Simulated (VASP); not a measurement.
## Al on the Si site in a supercell of Si

How easily does Al on the Si site form in Si? The host is relaxed first, then a supercell is run with and without the defect.

Method: PBEsol; plane waves and PAW (Si), in the first sound run; inputs show where later runs differ, in VASP 6.6.1.

**What experiment says.**

For Si, diamond cubic (bulk crystal), “Periodic corner holes on the Si(111)-7×7 surface can trap silver atoms” (2022, pmc:9142567) quotes earlier work: lattice constant a (cubic lattice parameter, quoted experimental value) 5.431 Å [literature experimental value quoted without source or temperature in the computational …].

“Enhanced near-infrared absorber: two-step fabricated structured black silicon and its device application” (2018, pmc:6179974) reports for Si, diamond cubic, by absorptance spectroscopy with Tauc analysis (unstructured n-type silicon wafer, reference for black silicon, 300 K): band gap (indirect optical gap from Tauc plot of Kubelka-Munk function) 1.12 eV [Extrapolated Tauc tangent of Kubelka-Munk function at room temperature; phonon-assisted …].

Most raw output is cut from this account.

### Step 1. The host crystal

The structure is cubic, space group Fd-3m (No. 227). The conventional cell has a = 5.430 Å, b = 5.430 Å, c = 5.430 Å, α = 90.00°, β = 90.00°, γ = 90.00°. Nearest to Si lie 4 Si at 2.35 Å.

As a file:

```cif
data_structure
_symmetry_space_group_name_H-M 'P 1'
_symmetry_Int_Tables_number 1
_cell_length_a 3.8396
_cell_length_b 3.8396
_cell_length_c 3.8396
_cell_angle_alpha 60.000
_cell_angle_beta 60.000
_cell_angle_gamma 60.000
_cell_volume 40.03
loop_
_atom_site_label
_atom_site_type_symbol
_atom_site_fract_x
_atom_site_fract_y
_atom_site_fract_z
_atom_site_occupancy
Si1 Si 0.00000 0.00000 0.00000 1
Si2 Si 0.25000 0.25000 0.25000 1
```

### Step 2. The host at zero pressure

First cell and atoms are relaxed at a raised cutoff, so that later runs start from this functional's own cell.

Contents of INCAR:

```
SYSTEM = Si
PREC = Accurate
ENCUT = 350
EDIFF = 1E-06
NELM = 120
ISMEAR = 0
SIGMA = 0.05
LREAL = .FALSE.
ALGO = Normal
GGA = PS
NBANDS = 10
LORBIT = 11
LWAVE = .FALSE.
LCHARG = .FALSE.
KPAR = 8
IBRION = 2
NSW = 40
ISIF = 3
EDIFFG = -0.02
POTIM = 0.4
```

Contents of POSCAR:

```
Si
1.0
    0.0000000000      2.7150000000      2.7150000000
    2.7150000000      0.0000000000      2.7150000000
    2.7150000000      2.7150000000      0.0000000000
Si
2
Direct
    0.0000000000      0.0000000000      0.0000000000
    0.2500000000      0.2500000000      0.2500000000
```

Contents of KPOINTS:

```
Automatic mesh
0
Gamma
6 6 6
0 0 0
```

Potentials, in the order of the species: Si (PBE family, release 64).

Run with:

```console
$ mpirun -np 8 vasp_std
```

Run time: 7 s. Hardware: 8 MPI ranks of AMD EPYC 7R43, shared host; peak memory 0.82 GiB.

The gap is read on the k-mesh alone, so it is an upper bound where the band edges lie off the mesh. The PAW data sets were made with PBE, which is usual practice but a small mismatch for other functionals. The run keeps the 48 symmetry operations of its start, so it cannot find a distortion of lower symmetry.

The steps of the relaxation:

| step | energy less that of the first step (eV) | largest force (eV/Å) | pressure (GPa) | volume (Å³) |
| --- | --- | --- | --- | --- |
| 1 | 0.0000 | 0.0000 | 0.33 | 40.03 |
| 2 | -0.0001 | 0.0000 | -0.12 | 40.22 |

| conventional cell, symmetrised | before | after | change |
| --- | --- | --- | --- |
| a (Å) | 5.430 | 5.439 | +0.2 % |
| b (Å) | 5.430 | 5.439 | +0.2 % |
| c (Å) | 5.430 | 5.439 | +0.2 % |
| volume (Å³/atom) | 20.01 | 20.11 | +0.5 % |

Final coordinates:

```xyz
2
Lattice="0.0000 2.7194 2.7194 2.7194 0.0000 2.7194 2.7194 2.7194 0.0000" Properties=species:S:1:pos:R:3 pbc="T T T"
Si    0.0000    0.0000    0.0000
Si    1.3597    1.3597    1.3597
```

This step gave:

- electronic cycles: 15
- electrons: 8
- free energy (TOTEN): -11.47 eV
- Fermi energy: 5.967 eV
- labelled metallic, from the levels on this mesh: no
- gap on the k-mesh: 0.5940 eV
- least direct gap on the k-mesh: 2.512 eV

The run ended after 2 ionic steps, 0.000 eV below its first step, once forces and stress met EDIFFG = -0.02.

### Step 3. Screening in the host

Charged cells interact with their images through the host's screening, so the correction needs its dielectric constant.

Contents of INCAR:

```
SYSTEM = Si
PREC = Accurate
ENCUT = 300
EDIFF = 1E-08
NELM = 120
ISMEAR = 0
SIGMA = 0.05
LREAL = .FALSE.
ALGO = Normal
GGA = PS
NBANDS = 10
LWAVE = .FALSE.
LCHARG = .FALSE.
KPAR = 8
LEPSILON = .TRUE.
IBRION = 8
NSW = 1
```

Contents of POSCAR:

```
Si
1.0
    0.0000000000      2.7193632736      2.7193632736
    2.7193632736      0.0000000000      2.7193632736
    2.7193632736      2.7193632736      0.0000000000
Si
2
Direct
    0.0000000000      0.0000000000      0.0000000000
    0.2500000000      0.2500000000      0.2500000000
```

Contents of KPOINTS:

```
Automatic mesh
0
Gamma
7 7 7
0 0 0
```

Run with:

```console
$ mpirun -np 8 vasp_std
```

Elapsed: 56 s, on 8 MPI ranks; peak memory 1.1 GiB.

Energies printed during the response cycles are not total energies of the cell.

Numbers from this step:

```yaml
pressure_of_the_cell: -0.2364 GPa
largest_force_of_the_cell: 0 eV/Å
fermi_energy: 5.963 eV
gap_on_the_k_mesh: 0.4631 eV
least_direct_gap_on_the_k_mesh: 2.516 eV
```

Electronic dielectric tensor with local fields:

```
15.49  0.00  0.00
 0.00 15.49  0.00
 0.00  0.00 15.49
```

The ionic part of the static dielectric tensor vanishes.

The Born effective charge vanishes on all sites.

No line of the infrared spectrum has any intensity.

The electrons screen with a mean of 15.49 and the ions add 0.00; the sum enters the correction.

### Step 4. The perfect supercell

System of this step: Si. The cell holds 64 atoms: 64 Si. Its edges and angles: a = 10.877 Å, b = 10.877 Å, c = 10.877 Å, α = 90.0°, β = 90.0°, γ = 90.0°. It derives from Si.

The same cell, mesh and cutoff without the defect give the energy to subtract and, in a gapped host, the band edges to count from, so that most errors cancel.

Contents of INCAR:

```
SYSTEM = Si
PREC = Normal
ENCUT = 300
EDIFF = 1E-05
NELM = 120
ISMEAR = 0
SIGMA = 0.05
LREAL = Auto
ALGO = Fast
GGA = PS
LORBIT = 11
LWAVE = .FALSE.
LCHARG = .FALSE.
KPAR = 4
NCORE = 2
```

Contents of POSCAR:

```
Si
1.0
   10.8774530944      0.0000000000      0.0000000000
    0.0000000000     10.8774530944      0.0000000000
    0.0000000000      0.0000000000     10.8774530944
Si
64
Direct
    0.5000000000      0.0000000000      0.0000000000
    0.7500000000      0.2500000000      0.0000000000
    0.7500000000      0.0000000000      0.2500000000
    0.0000000000      0.0000000000      0.0000000000
    0.2500000000      0.2500000000      0.0000000000
    0.5000000000      0.5000000000      0.0000000000
    0.7500000000      0.7500000000      0.0000000000
    0.2500000000      0.0000000000      0.2500000000
    0.5000000000      0.2500000000      0.2500000000
    0.7500000000      0.5000000000      0.2500000000
    0.5000000000      0.0000000000      0.5000000000
    0.7500000000      0.2500000000      0.5000000000
    0.7500000000      0.0000000000      0.7500000000
    0.0000000000      0.5000000000      0.0000000000
    0.2500000000      0.7500000000      0.0000000000
    0.0000000000      0.2500000000      0.2500000000
    0.2500000000      0.5000000000      0.2500000000
    0.5000000000      0.7500000000      0.2500000000
    0.0000000000      0.0000000000      0.5000000000
    0.2500000000      0.2500000000      0.5000000000
    0.5000000000      0.5000000000      0.5000000000
    0.7500000000      0.7500000000      0.5000000000
    0.2500000000      0.0000000000      0.7500000000
    0.5000000000      0.2500000000      0.7500000000
    0.7500000000      0.5000000000      0.7500000000
    0.0000000000      0.7500000000      0.2500000000
    0.0000000000      0.5000000000      0.5000000000
    0.2500000000      0.7500000000      0.5000000000
    0.0000000000      0.2500000000      0.7500000000
    0.2500000000      0.5000000000      0.7500000000
    0.5000000000      0.7500000000      0.7500000000
    0.0000000000      0.7500000000      0.7500000000
    0.6250000000      0.1250000000      0.1250000000
    0.8750000000      0.3750000000      0.1250000000
    0.8750000000      0.1250000000      0.3750000000
    0.1250000000      0.1250000000      0.1250000000
    0.3750000000      0.3750000000      0.1250000000
    0.6250000000      0.6250000000      0.1250000000
    0.8750000000      0.8750000000      0.1250000000
    0.3750000000      0.1250000000      0.3750000000
    0.6250000000      0.3750000000      0.3750000000
    0.8750000000      0.6250000000      0.3750000000
    0.6250000000      0.1250000000      0.6250000000
    0.8750000000      0.3750000000      0.6250000000
    0.8750000000      0.1250000000      0.8750000000
    0.1250000000      0.6250000000      0.1250000000
    0.3750000000      0.8750000000      0.1250000000
    0.1250000000      0.3750000000      0.3750000000
    0.3750000000      0.6250000000      0.3750000000
    0.6250000000      0.8750000000      0.3750000000
    0.1250000000      0.1250000000      0.6250000000
    0.3750000000      0.3750000000      0.6250000000
    0.6250000000      0.6250000000      0.6250000000
    0.8750000000      0.8750000000      0.6250000000
    0.3750000000      0.1250000000      0.8750000000
    0.6250000000      0.3750000000      0.8750000000
    0.8750000000      0.6250000000      0.8750000000
    0.1250000000      0.8750000000      0.3750000000
    0.1250000000      0.6250000000      0.6250000000
    0.3750000000      0.8750000000      0.6250000000
    0.1250000000      0.3750000000      0.8750000000
    0.3750000000      0.6250000000      0.8750000000
    0.6250000000      0.8750000000      0.8750000000
    0.1250000000      0.8750000000      0.8750000000
```

Contents of KPOINTS:

```
Automatic mesh
0
Gamma
2 2 2
0 0 0
```

Run with:

```console
$ mpirun -np 8 vasp_std
```

Elapsed: 2.2 min, on 8 MPI ranks; peak memory 2.3 GiB.

A gap read on the k-mesh alone can miss the band edges.

Numbers from this step:

```yaml
electronic_cycles: 16
electrons: 256
free_energy_toten: -367.5416 eV
fermi_energy: 6.022 eV
gap_on_the_k_mesh: 0.5103 eV
```

No direct gap is given, since this cell folds other wave vectors onto the zone centre.

The perfect cell has a gap of 0.51 eV on this mesh, with its valence-band top at 5.751 eV, and charged states follow.

### Step 5. Reference Al

This step: PBEsol; plane waves and PAW (Al) (VASP 6.6.1).

System of this step: Al. The structure is cubic, space group Fm-3m (No. 225). The conventional cell has a = 4.050 Å, b = 4.050 Å, c = 4.050 Å, α = 90.00°, β = 90.00°, γ = 90.00°. Al has 12 Al at 2.86 Å nearest.

The reference for Al is its crystal, relaxed at the cutoff of the large cell.

Contents of INCAR:

```
SYSTEM = Al
PREC = Normal
ENCUT = 300
EDIFF = 1E-05
NELM = 120
ISMEAR = 1
SIGMA = 0.1
LREAL = Auto
ALGO = Fast
GGA = PS
NBANDS = 7
LORBIT = 11
LWAVE = .FALSE.
LCHARG = .FALSE.
KPAR = 8
IBRION = 2
NSW = 25
ISIF = 3
EDIFFG = -0.02
POTIM = 0.4
```

Contents of POSCAR:

```
Al
1.0
    0.0000000000      2.0250000000      2.0250000000
    2.0250000000      0.0000000000      2.0250000000
    2.0250000000      2.0250000000      0.0000000000
Al
1
Direct
    0.0000000000      0.0000000000      0.0000000000
```

Contents of KPOINTS:

```
Automatic mesh
0
Gamma
11 11 11
0 0 0
```

Potentials, in the order of the species: Al (PBE family, release 64).

Run with:

```console
$ mpirun -np 8 vasp_std
```

It took 2.8 s on 8 MPI ranks; peak memory 0.57 GiB; 14 s of CPU time.

This run has no spin polarisation. Its electron count is odd, so without a moment it is a metal by construction. The k-mesh is coarse for a metal.

The steps of the relaxation:

| step | energy less that of the first step (eV) | largest force (eV/Å) | pressure (GPa) | volume (Å³) |
| --- | --- | --- | --- | --- |
| 1 | 0.0000 | 0.0000 | -2.23 | 16.61 |
| 2 | -0.0031 | 0.0000 | 0.07 | 16.17 |

| conventional cell, symmetrised | before | after | change |
| --- | --- | --- | --- |
| a (Å) | 4.050 | 4.014 | -0.9 % |
| b (Å) | 4.050 | 4.014 | -0.9 % |
| c (Å) | 4.050 | 4.014 | -0.9 % |
| volume (Å³/atom) | 16.61 | 16.17 | -2.7 % |

Final coordinates:

```xyz
1
Lattice="0.0000 2.0069 2.0069 2.0069 0.0000 2.0069 2.0069 2.0069 0.0000" Properties=species:S:1:pos:R:3 pbc="T T T"
Al    0.0000    0.0000    0.0000
```

This step gave:

| Item | Value |
| --- | --- |
| electronic cycles | 13 |
| electrons | 3 |
| free energy (TOTEN) | -4.097 eV |
| energy at zero smearing | -4.096 eV |
| Fermi energy | 8.173 eV |
| labelled metallic, from the levels on this mesh | yes |

The run ended after 2 ionic steps, 0.003 eV below its first step, once forces and stress met EDIFFG = -0.02.

Energy at zero smearing: -4.09621 eV.

### Step 6. The defect cell, spin collinear, charge 0

This step: PBEsol, spin-polarised, with small moments to start from; plane waves and PAW (Al, Si) (VASP 6.6.1).

System of this step: AlSi63. The cell holds 64 atoms: 1 Al and 63 Si. Cell: a = 10.877 Å, b = 10.877 Å, c = 10.877 Å, α = 90.0°, β = 90.0°, γ = 90.0°. It derives from Si. Nearest the centre at fractional (0.500, 0.000, 0.000): Al1 at 0.02 Å, Si63 at 2.32 Å, Si33 at 2.32 Å, Si55 at 2.33 Å, Si47 at 2.38 Å, Si31 at 3.85 Å, Si18 at 3.85 Å, Si15 at 3.85 Å.

Atoms within 3.3 Å of the defect's centre start slightly displaced, with symmetry off, so that a distortion can develop. The atoms relax at the host's fixed cell.

Contents of INCAR:

```
SYSTEM = AlSi63
PREC = Normal
ENCUT = 300
EDIFF = 1E-05
NELM = 120
ISMEAR = 0
SIGMA = 0.05
LREAL = Auto
ALGO = Fast
GGA = PS
ISPIN = 2
MAGMOM = 0.6 0 0 0 0 0 0 0 0 0 0 0 0 0 0 0 0 0 0 0 0 0 0 0 0 0 0 0 0 0 0 0 0.6 0 0 0 0 0 0 0 0 0 0 0 0 0 0 0 0 0 0 0 0 0 0.6 0 0 0 0 0 0 0 0.6 0
LORBIT = 11
LWAVE = True
LCHARG = .TRUE.
KPAR = 4
NCORE = 2
IBRION = 2
NSW = 50
ISIF = 2
EDIFFG = -0.03
POTIM = 0.4
MAXMIX = 40
ISYM = 0
```

Contents of POSCAR:

```
AlSi63
1.0
   10.8774530944      0.0000000000      0.0000000000
    0.0000000000     10.8774530944      0.0000000000
    0.0000000000      0.0000000000     10.8774530944
Al Si
1 63
Direct
    0.5003467600      0.9996356500      0.0017662800
    0.7500000000      0.2500000000      0.0000000000
    0.7500000000      0.0000000000      0.2500000000
    0.0000000000      0.0000000000      0.0000000000
    0.2500000000      0.2500000000      0.0000000000
    0.5000000000      0.5000000000      0.0000000000
    0.7500000000      0.7500000000      0.0000000000
    0.2500000000      0.0000000000      0.2500000000
    0.5000000000      0.2500000000      0.2500000000
    0.7500000000      0.5000000000      0.2500000000
    0.5000000000      0.0000000000      0.5000000000
    0.7500000000      0.2500000000      0.5000000000
    0.7500000000      0.0000000000      0.7500000000
    0.0000000000      0.5000000000      0.0000000000
    0.2500000000      0.7500000000      0.0000000000
    0.0000000000      0.2500000000      0.2500000000
    0.2500000000      0.5000000000      0.2500000000
    0.5000000000      0.7500000000      0.2500000000
    0.0000000000      0.0000000000      0.5000000000
    0.2500000000      0.2500000000      0.5000000000
    0.5000000000      0.5000000000      0.5000000000
    0.7500000000      0.7500000000      0.5000000000
    0.2500000000      0.0000000000      0.7500000000
    0.5000000000      0.2500000000      0.7500000000
    0.7500000000      0.5000000000      0.7500000000
    0.0000000000      0.7500000000      0.2500000000
    0.0000000000      0.5000000000      0.5000000000
    0.2500000000      0.7500000000      0.5000000000
    0.0000000000      0.2500000000      0.7500000000
    0.2500000000      0.5000000000      0.7500000000
    0.5000000000      0.7500000000      0.7500000000
    0.0000000000      0.7500000000      0.7500000000
    0.6254440600      0.1233851100      0.1213009200
    0.8750000000      0.3750000000      0.1250000000
    0.8750000000      0.1250000000      0.3750000000
    0.1250000000      0.1250000000      0.1250000000
    0.3750000000      0.3750000000      0.1250000000
    0.6250000000      0.6250000000      0.1250000000
    0.8750000000      0.8750000000      0.1250000000
    0.3750000000      0.1250000000      0.3750000000
    0.6250000000      0.3750000000      0.3750000000
    0.8750000000      0.6250000000      0.3750000000
    0.6250000000      0.1250000000      0.6250000000
    0.8750000000      0.3750000000      0.6250000000
    0.8750000000      0.1250000000      0.8750000000
    0.1250000000      0.6250000000      0.1250000000
    0.3684765000      0.8783887100      0.1259366700
    0.1250000000      0.3750000000      0.3750000000
    0.3750000000      0.6250000000      0.3750000000
    0.6250000000      0.8750000000      0.3750000000
    0.1250000000      0.1250000000      0.6250000000
    0.3750000000      0.3750000000      0.6250000000
    0.6250000000      0.6250000000      0.6250000000
    0.8750000000      0.8750000000      0.6250000000
    0.3735382400      0.1243486900      0.8800098400
    0.6250000000      0.3750000000      0.8750000000
    0.8750000000      0.6250000000      0.8750000000
    0.1250000000      0.8750000000      0.3750000000
    0.1250000000      0.6250000000      0.6250000000
    0.3750000000      0.8750000000      0.6250000000
    0.1250000000      0.3750000000      0.8750000000
    0.3750000000      0.6250000000      0.8750000000
    0.6236856000      0.8788308000      0.8759693100
    0.1250000000      0.8750000000      0.8750000000
```

Contents of KPOINTS:

```
Automatic mesh
0
Gamma
2 2 2
0 0 0
```

PAW data sets: Al and Si (PBE family, release 64).

Run with:

```console
$ mpirun -np 8 vasp_std
```

Wall time 39 min (8 MPI ranks); peak memory 5.2 GiB; 5.2 h of CPU time.

Step by step:

| step | energy less that of the first step (eV) | largest force (eV/Å) |
| --- | --- | --- |
| 1 | 0.0000 | 1.3452 |
| 2 | -0.1828 | 0.4832 |
| 3 | -0.2048 | 0.3335 |
| 4 | -0.2239 | 0.1392 |
| 5 | -0.2285 | 0.1098 |
| 6 | -0.2325 | 0.0700 |
| 7 | -0.2335 | 0.0546 |
| 8 | -0.2347 | 0.0359 |
| 9 | -0.2350 | 0.0367 |
| 10 | -0.2355 | 0.0171 |

The atoms that moved most (Å):

| atom | dx | dy | dz | length |
| --- | --- | --- | --- | --- |
| Si63 | 0.046 | -0.072 | -0.044 | 0.096 |
| Si33 | 0.032 | 0.052 | 0.073 | 0.095 |
| Si55 | -0.021 | 0.042 | -0.083 | 0.095 |
| Si47 | 0.023 | -0.073 | 0.032 | 0.083 |
| Si8 | -0.017 | -0.005 | 0.015 | 0.023 |
| Si15 | -0.013 | -0.010 | 0.009 | 0.018 |
| Si5 | -0.012 | 0.012 | -0.007 | 0.018 |
| Si18 | -0.014 | -0.007 | 0.009 | 0.018 |

This step gave:

```
electronic cycles       : 60
electrons               : 255
free energy (TOTEN)     : -364.9367 eV
energy at zero smearing : -364.9300 eV
Fermi energy            : 5.638 eV
```

The spin moment in the PAW sphere vanishes on all atoms.

Valence density in the ac plane at fractional y = 0.000, through the centre, with atoms of Al and Si within 0.45 Å of it. It is the smooth field of the valence electrons, not physical close to the nuclei.

Values in e/Å³, 13 rows by 16 columns, each cell a mean:
```
0.29 0.31 0.13 0.05 0.05 0.09 0.18 0.18 0.15 0.20 0.12 0.06 0.04 0.09 0.23 0.34
0.17 0.17 0.18 0.19 0.19 0.18 0.16 0.14 0.13 0.15 0.17 0.19 0.20 0.18 0.17 0.17
0.04 0.08 0.23 0.33 0.26 0.31 0.13 0.05 0.04 0.08 0.23 0.32 0.25 0.32 0.13 0.05
0.04 0.08 0.24 0.31 0.21 0.33 0.13 0.04 0.04 0.08 0.24 0.31 0.20 0.33 0.13 0.05
0.14 0.15 0.19 0.24 0.24 0.21 0.16 0.14 0.14 0.15 0.19 0.23 0.24 0.21 0.16 0.14
0.32 0.30 0.14 0.07 0.06 0.09 0.22 0.34 0.32 0.30 0.13 0.07 0.06 0.10 0.23 0.35
0.11 0.33 0.13 0.04 0.03 0.07 0.24 0.27 0.12 0.33 0.12 0.04 0.03 0.07 0.25 0.28
0.30 0.25 0.15 0.10 0.09 0.12 0.20 0.29 0.30 0.25 0.15 0.10 0.09 0.12 0.20 0.29
0.08 0.11 0.22 0.32 0.31 0.27 0.14 0.09 0.08 0.11 0.21 0.31 0.32 0.27 0.15 0.09
0.03 0.08 0.25 0.27 0.12 0.33 0.12 0.04 0.03 0.07 0.24 0.27 0.11 0.34 0.13 0.04
0.06 0.10 0.22 0.33 0.32 0.27 0.13 0.07 0.06 0.10 0.21 0.32 0.32 0.29 0.14 0.07
0.26 0.22 0.15 0.12 0.11 0.13 0.17 0.18 0.17 0.19 0.15 0.12 0.12 0.14 0.19 0.25
0.16 0.33 0.13 0.04 0.03 0.07 0.17 0.14 0.09 0.19 0.11 0.04 0.03 0.08 0.24 0.30
```
Columns run along a (10.9 Å), rows up along c (10.9 Å). Atoms in or near the plane, at fractional coordinates: Al at (0.50, 0.00), Si at (0.75, 0.25), Si at (0.00, 0.00), Si at (0.25, 0.25), Si at (0.50, 0.50), Si at (0.75, 0.75), Si at (0.00, 0.50), Si at (0.25, 0.75).

The run ended after 10 ionic steps, 0.235 eV below its first step, once the forces on the free atoms met EDIFFG = -0.03.

The 4 first neighbours (Si) lie 2.36 Å from the site in the perfect crystal and 2.42 Å on average from the atom on it after the relaxation (+2.6 %).

Levels at the Fermi energy are partly filled: the carrier is shared among close levels or spread over a band.

[end of part 1 of 2]

[Lines on the potential files, build, host, timing and source positions are cut from VASP's logs without a mark.]

[Logs are printed without paths, hosts, clocks, repeated set-up lines and the standing remarks that a program may print on its own settings, such as how far it seeks lower states.]

[Hosts, paths, dates, database ids (printed as entryN), source tags and the programs' standing remarks are cut or masked in the printed files.]

[In band tables of VASP the shares of atoms and orbitals are scaled to a sum of 1 inside the atoms' spheres.]

[Runs that stopped without an error message from VASP are left out.]
